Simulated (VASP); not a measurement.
A run of VASP 6.6.1:

Contents of INCAR:

```
PREC = Accurate
ENCUT = 520
EDIFF = 1E-6
ISMEAR = 0
SIGMA = 0.1
LREAL = False
LASPH = True
NELM = 100
ALGO = Fast
ISIF = 2
LWAVE = False
LCHARG = False
GGA = PE
NBANDS = 18
```

Contents of KPOINTS:

```
Automatic mesh
0
Gamma
  18 18 18
```

The input POSCAR:

```
AgAu
1.0
    1.4432964815      0.8332876121      4.2568775393
   -1.4432964815      0.8332876121      4.2568775393
    0.0000000000     -1.6665752242      4.2568775393
Ag Au
1 1
Direct
    0.5000000000      0.5000000000      0.5000000000
    0.0000000000      0.0000000000      0.0000000000
```

Potentials or basis: VASP PAW PBE potentials, release 64 (Ag, Au).

Command:

```sh
$ cat potpaw_PBE.64/Ag/POTCAR potpaw_PBE.64/Au/POTCAR > POTCAR
$ mpirun -np 1 vasp_std > vasp.out
```

Hardware: 1 thread of Intel(R) Xeon(R) Platinum 8488C (Sapphire Rapids), on a shared host.

Estimate the wall time of this run.

Wall time 6.1 min on 1 thread of Intel(R) Xeon(R) Platinum 8488C (Sapphire Rapids), with other jobs on the host, peak memory 0.5 GiB. Counts: scf iterations 12, k points 580.
